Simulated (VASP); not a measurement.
A run of VASP 6.6.1:

File INCAR:

```
SYSTEM = Hg4Pt
ALGO = Fast
EDIFF = 1E-6
ENCUT = 520
GGA = PE
ISIF = 2
ISMEAR = 0
LASPH = .True.
LCHARG = .False.
LREAL = .False.
LWAVE = .False.
NBANDS = 37
NELM = 100
PREC = Accurate
SIGMA = 0.1
```

Contents of KPOINTS:

```
k-points
0
Gamma
  4 4 4
  0 0 0
```

File POSCAR:

```
Hg4Pt
1.0
   -3.1519770000      3.1519770000      3.1519770000
    3.1519770000     -3.1519770000      3.1519770000
    3.1519770000      3.1519770000     -3.1519770000
Hg Pt
4 1
Direct
    0.0000000000      0.0000000000      0.5000000000
    0.5000000000      0.0000000000      0.0000000000
    0.0000000000      0.5000000000      0.0000000000
    0.5000000000      0.5000000000      0.5000000000
    0.0000000000      0.0000000000      0.0000000000
```

Potentials or basis: VASP PAW PBE potentials, release 64 (Hg, Pt).

Run with:

```bash
$ cat potpaw_PBE.64/Hg/POTCAR potpaw_PBE.64/Pt/POTCAR > POTCAR
$ mpirun -np 1 vasp_std > vasp.out
```

Hardware: 1 thread of Intel(R) Xeon(R) Platinum 8488C (Sapphire Rapids) (shared host).

Problem. Estimate the wall time of this run.

Solution. Wall time 28 s on 1 thread of Intel(R) Xeon(R) Platinum 8488C (Sapphire Rapids), with other jobs on the host, peak memory 0.25 GiB. Counts: scf iterations 13, k points 8.
